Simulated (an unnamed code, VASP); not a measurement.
# Cross-check of SrB6 between VASP and the unnamed code, part 2 of 2

Wanted: the spread between two codes on one cell, functional and k mesh. The cell is taken from a series of runs on this material, whose earlier steps may have relaxed, scaled, displaced or heated it; both programs get it as it stands.

VASP 6.6.1 and the unnamed code.

So far: Starting point; VASP: relaxation of cell and atoms, LDA.

**3. The unnamed code: relaxation of cell and atoms, LDA**

Level of this step: the unnamed code beside VASP: Kohn-Sham DFT, plane waves, LDA (unnamed code).

The unnamed code runs on its default PAW (the set named soft_2) files.

The same cell, functional (in two slightly different forms), mesh and smearing now go to the unnamed code, which takes its cutoff from its data sets.

The input, input.yaml:

```yaml
crystal:
  lattice:
    - [4.19, 0.0, 0.0]
    - [0.0, 4.19, 0.0]
    - [0.0, 0.0, 4.19]
  atoms:
    - { symbol: Sr, position: [0.0, 0.0, 0.0] }
    - { symbol: B, position: [0.5, 0.5, 0.203667886] }
    - { symbol: B, position: [0.5, 0.5, 0.796332114] }
    - { symbol: B, position: [0.203667886, 0.5, 0.5] }
    - { symbol: B, position: [0.796332114, 0.5, 0.5] }
    - { symbol: B, position: [0.5, 0.203667886, 0.5] }
    - { symbol: B, position: [0.5, 0.796332114, 0.5] }
kpoints:
  mp_grid: { grid: [6, 6, 6] }
hamiltonian:
  xc: lda
scf:
  occupations: { method: fermi_dirac, width: 0.02 }
relax:
  f_tol: 0.01
  max_steps: 60
  cell: {}
output:
  write_density: true
  write_potential: true
  elf: true
  volumetric_format: npy
```

The run is started by

```
$ dft run input.yaml --threads 3 --pin off --max-ram 92160MiB --backend cuda --events-out ev --progress --plain --runs-dir out --devices 1 --max-vram 13GiB
```

Numbers of over 12 decimals in the logs are rounded to 6 here.

Output:

```text
GPUs: using 1 of 1 available (devices: 1).
Engine: dft, x86_64-unknown-linux-gnu
Pseudopotentials: kind: paw
Pseudopotential: Sr, paw, valence charge 10, recommended cutoff 420 eV (normal), Sr.paw
Pseudopotential: B, paw, valence charge 3, recommended cutoff 420 eV (normal), B.paw
Functional definition: SPW92
  exchange = slater_x
  correlation = pw_c
device memory: the entry about to start is reckoned to put 0.8 GiB on a device that reports 38.7 GiB free (of which the cap on the GPU budget leaves the run 13.0 GiB)
GPU FFT provider: cuFFT
GPU libraries: cuBLAS 13.8.2, cuFFT 12.4.0, cuSOLVER 12.3.4
Crystal: 7 atoms, lattice volume = 73.560 Å³
Basis set: ecut = 420 eV, 1419 PW (Γ)
Bands: 21, of which v1, the nominal top of the filled ones, is band 14 counted from 1 (13 counted from 0)
Symmetry: 48 space group operations
Space group: Pm-3m (ITA 221), of the structure as read, at distance tolerance 4.2e-5 Å
k-points: 20 of 216
Non-local potential: Sr, projectors of the file, l = 0: 3, l = 1: 2, l = 2: 2
Non-local potential: B, projectors of the file, l = 0: 2, l = 1: 2, l = 2: 1
PAW form: soft (Blöchl's): semilocal exchange-correlation on the pseudo side does not see the compensation charge
PAW frozen core: Sr, regenerated for the run's functional, and the local potential with it (the file was generated under x = pbe(κ = 0.804, μ = 0.219515), c = pbe(β = 0.066725))
PAW frozen core: B, regenerated for the run's functional, and the local potential with it (the file was generated under x = pbe(κ = 0.804, μ = 0.219515), c = pbe(β = 0.066725))
PAW one-centre angular grid: Sr, 110 points (default); XC on 64 Gauss nodes
PAW one-centre angular grid: B, 110 points (default); XC on 64 Gauss nodes
Initial density: superposition of atomic densities (neutral atoms: chi_scale 0, normalization atom), corrected by the library's trained network
Initial wavefunctions: pseudopotential atomic-orbital guess
GPU buffer pool allocated for 27000 grid points (all kernels)
GPU transforms: local potential and band sums: pruned to the plane-wave sphere, on 30×30×30
Functional: x = slater, c = lda
SCF iter   1: F=—  HF=-4346.148978 eV  |F-HF|=—  |Δ(HF+E_count)|=         —  Δρ=4.56e-3  dr2=1.01e-2  ethr=1.77e-3  ⟨swp⟩=10.1  Hψ=3035  notcnv=0
preconditioner: auto → Resta (q_TF=auto, 2.323 Å⁻¹)  ε∞=3.9  [insulator: Δε(μ)=0.101 eV  Ē_g=12.918 eV  σ=0.020 eV  W_gap=0.84  n_scr=18 (ndim 8)  ℏωp=22.1 eV  f_vac=0.000  D(μ)=0.27/eV (n_scr^D=0)  ε∞_Penn≈3.9]
SCF iter   2: F=—  HF=-4346.147315 eV  |F-HF|=—  |Δ(HF+E_count)|=   1.66e-3  Δρ=2.53e-3  dr2=3.34e-3  ethr=3.60e-5  ⟨swp⟩=2.6  Hψ=799  notcnv=0  defer=17
SCF iter   3: F=—  HF=-4346.146349 eV  |F-HF|=—  |Δ(HF+E_count)|=   9.65e-4  Δρ=2.06e-4  dr2=2.72e-5  ethr=1.19e-5  ⟨swp⟩=3.0  Hψ=720  notcnv=0  defer=17
SCF iter   4: F=—  HF=-4346.146312 eV  |F-HF|=—  |Δ(HF+E_count)|=   3.69e-5  Δρ=3.17e-5  dr2=6.18e-7  ethr=9.70e-8  ⟨swp⟩=2.4  Hψ=618  notcnv=0  defer=17
iter 5 did not close the SCF: its close was put off for the readings that it lacked (scf_convergence_deferred on its scf_iter line)
SCF iter   5: F=-4346.146312 eV  HF=-4346.146312 eV  |F-HF|=1.16e-8  |Δ(HF+E_count)|=   9.90e-8  Δρ=8.01e-6  dr2=3.79e-8  ethr=2.21e-9  ⟨swp⟩=2.1  Hψ=649  notcnv=0  defer=17
SCF iter   6: F=-4346.146312 eV  HF=-4346.146312 eV  |F-HF|=7.55e-11  |Δ(HF+E_count)|=   1.24e-8  Δρ=1.22e-6  dr2=8.07e-10  ethr=1.35e-10  ⟨swp⟩=7.0  Hψ=2589  notcnv=0
SCF 1 converged in 6 iterations: F = -4346.146312 eV  dr2 = 8.07e-10
  greatest PAW one-centre occupation: 0.986 electrons in one spin orbital (limit 2), on the Sr atom at site 0 (counted from 0), in its partial waves of l = 0
relax step   1: F+E_penalty+E_count = -4346.14631243 eV  Δ(F+E_penalty+E_count) = +0.000e0 eV  max|allowed force component| = 4.210e-4 eV/Å  Δτ_max = 0.0000 Å  P = -5.906 GPa  Ω = 73.560 Å³  (6 SCF iters, dr2 threshold 1.00e-7 eV, accepted)
[...]
relax step   6: F+E_penalty+E_count = -4346.20084373 eV  Δ(F+E_penalty+E_count) = +3.819e-3 eV  max|allowed force component| = 1.025e-3 eV/Å  Δτ_max = 0.0000 Å  P = -0.075 GPa  Ω = 70.735 Å³  stress off target by 7.45e-2 GPa  SCF on the basis re-selected at this cell (its energy is not comparable with the rows above)  (4 SCF iters)
[...]
relax step   7: F+E_penalty+E_count = -4346.20090734 eV  Δ(F+E_penalty+E_count) = -6.360e-5 eV  max|allowed force component| = 9.772e-6 eV/Å  Δτ_max = 0.0001 Å  P = -0.001 GPa  Ω = 70.703 Å³  energy of the carried Pulay correction = +5.573e-5 eV  (3 SCF iters, dr2 threshold 1.39e-8 eV, accepted)
[...]
relax step   8: F+E_penalty+E_count = -4346.20090734 eV  Δ(F+E_penalty+E_count) = -9.013e-10 eV  max|allowed force component| = 6.002e-5 eV/Å  Δτ_max = 0.0000 Å  P = -0.001 GPa  Ω = 70.703 Å³  stress off target by 1.12e-3 GPa  SCF on the basis re-selected at this cell (its energy is not comparable with the rows above)  (3 SCF iters)
basis re-selected at this cell: Δ(F+E_penalty+E_count) = -9.013e-10 eV, ΔP = -0.000 GPa vs the last step (what re-selecting the basis moved, of the pressure what is left beyond the Pulay correction that the steps carried, after the strain that the cell walked since its last selection, with what the two solves' SCF thresholds leave and, on support functions, any second-order correction that the steps lacked; it is no  [...]
SCF converged after 3 iterations
Free energy (F): -4346.200907 eV
Harris-Foulkes:  -4346.200907 eV  (|F-HF|=3.64e-12)
Internal energy: -4346.200527 eV  (E = F + TS)
E sigma→0 (E₀):  -4346.200717 eV
Entropy (-TS):   -0.000380 eV (-0.054 meV/atom)
Fermi energy:    9.050646 eV
--- Per-component energies (eV) ---
  E_band       = -21.565564
  E_kinetic    = 551.951144
  E_local      = -732.048449  (includes V_loc(G=0)·N_el)
  E_nonlocal   = 278.388657
  E_hartree    = 169.405544
  E_xc         = -368.014493
  E_vxc        = -395.994710  (∫ρ·V_xc dr)
  E_paw        = -3033.153423  (= ΣΔE_a)
  E_vpaw       = -62.673246  (= ΣTr[D̂ρ^β])
  E_aug_tail   = -0.000021  (compensation charges beyond the density's cutoff)
  E_ewald      = -1213.298629
  E_core_change = 0.569141  (= ΣΔE_core)
  E_smearing   = -0.000380  (= −TS)
  E_closure    = 0.000000  (closes the sum)
  Σ components = -4346.200907   (vs F -4346.200907, Δ=0.00e0)
--- Forces (eV/Å), atoms counted from 1 ---
  atom   1  Sr     0.00000000    -0.00000000     0.00000000
  atom   2  B      0.00000000    -0.00000000     0.00006002
  atom   3  B     -0.00000000     0.00000000    -0.00006002
  atom   4  B      0.00006002    -0.00000000    -0.00000000
  atom   5  B     -0.00006002     0.00000000     0.00000000
  atom   6  B     -0.00000000     0.00006002    -0.00000000
  atom   7  B      0.00000000    -0.00006002     0.00000000
  max |Σ_I F_I| component: 3.18e-18 eV/Å
--- Stress (GPa, compression-positive) ---
       -0.001124       0.000000      -0.000000
        0.000000      -0.001124      -0.000000
       -0.000000      -0.000000      -0.001124
  P = ⅓ Tr σ = -0.0011 GPa (-0.011 kbar)
--- Band table (eV; the first three rows and the last of 20) ---
  k-point 0: bands = [... 10 lower, 3.8889, 8.7141, 8.7141, 8.7141, 11.8562, 11.8562, 11.8562, 13.1104, ... 3 higher]
  k-point 1: bands = [... 10 lower, 5.0126, 8.0797, 8.0797, 8.8001, 10.5777, 12.5707, 12.5707, 13.3996, ... 3 higher]
  k-point 2: bands = [... 10 lower, 6.6003, 7.2333, 7.2333, 8.9902, 9.3214, 12.8474, 12.8474, 13.7998, ... 3 higher]
  k-point 19: bands = [... 10 lower, 5.2471, 8.0394, 8.0394, 8.0394, 14.6123, 14.6167, 16.0312, 16.0312, ... 3 higher]
--- Relaxed structure (6 steps of the walk, 6 accepted, 2 SCFs on fresh bases) ---
  F+E_penalty+E_count = -4346.20090734 eV   max|allowed force component| = 6.002e-5 eV/Å   (the final SCF, on the basis selected at the relaxed cell)
  cell:  # Å, volume = 70.7027 Å³
    - [4.135029, 0, 0]
    - [0, 4.135029, 0.0]
    - [0, 0.0, 4.135029]
  atoms:
    - { symbol: Sr, position: [0, 1.1944521888318419e-19, 0] }
    - { symbol: B, position: [0.5, 0.5, 0.202848] }
    - { symbol: B, position: [0.5, 0.5, 0.797152] }
    - { symbol: B, position: [0.202848, 0.5, 0.5] }
    - { symbol: B, position: [0.797152, 0.5, 0.5] }
    - { symbol: B, position: [0.5, 0.202848, 0.5] }
    - { symbol: B, position: [0.5, 0.797152, 0.5] }
```

Run time: 7.6 s. Hardware: 1 × NVIDIA H100 80GB HBM3 (shared by up to 6 runs) with 3 threads of AMD EPYC 7R13 (Zen 3), shared host; peak memory 0.9 GiB.

Reading the cycles: dr2 is the Hartree energy of the density residual (eV), the measure of convergence; HF is the Harris–Foulkes estimate of the energy, which meets the free energy F at convergence.

**4. Side by side**

Known differences besides the potentials themselves: the two LDA forms differ slightly; the cutoff is 420 eV in the unnamed code and 600 eV in VASP; VASP's log shows a relativistic correction to its local exchange, the unnamed code's none; the unnamed code adds a Pulay correction to the stress that steers its cell, VASP none. Total energies have different zeros and are not compared.

The two programs side by side:

| quantity | unnamed code | VASP | difference |
| --- | --- | --- | --- |
| volume (Å³) | 70.70 | 70.85 | -0.21 % |
| edge a after relaxation, in the typed setting (Å) | 4.135 | 4.138 | -0.07 % |

**5. What came out**

| Quantity | Value |
| --- | --- |
| difference in volume (relaxation of cell and atoms, LDA) | -0.21 % |

**Reading.** The difference in volume is -0.21 % (relaxation of cell and atoms, LDA), within the 1.2 % picked in this series as the mark of a large difference, as far as the stopping tolerances let one tell. Such differences can come from data sets, numerical settings and the points named under the comparisons, not from the functional's error against experiment.

[Lines on the potential files, build, host, timing and source positions are cut from VASP's logs without a mark.]

[Logs are printed without paths, hosts, clocks, repeated set-up lines and the standing remarks that a program may print on its own settings, such as how far it seeks lower states.]

[Hosts, paths, dates, database ids (printed as entryN), source tags and the programs' standing remarks are cut or masked in the printed files.]

[VASP runs that did not converge can be left out without a line of their own.]
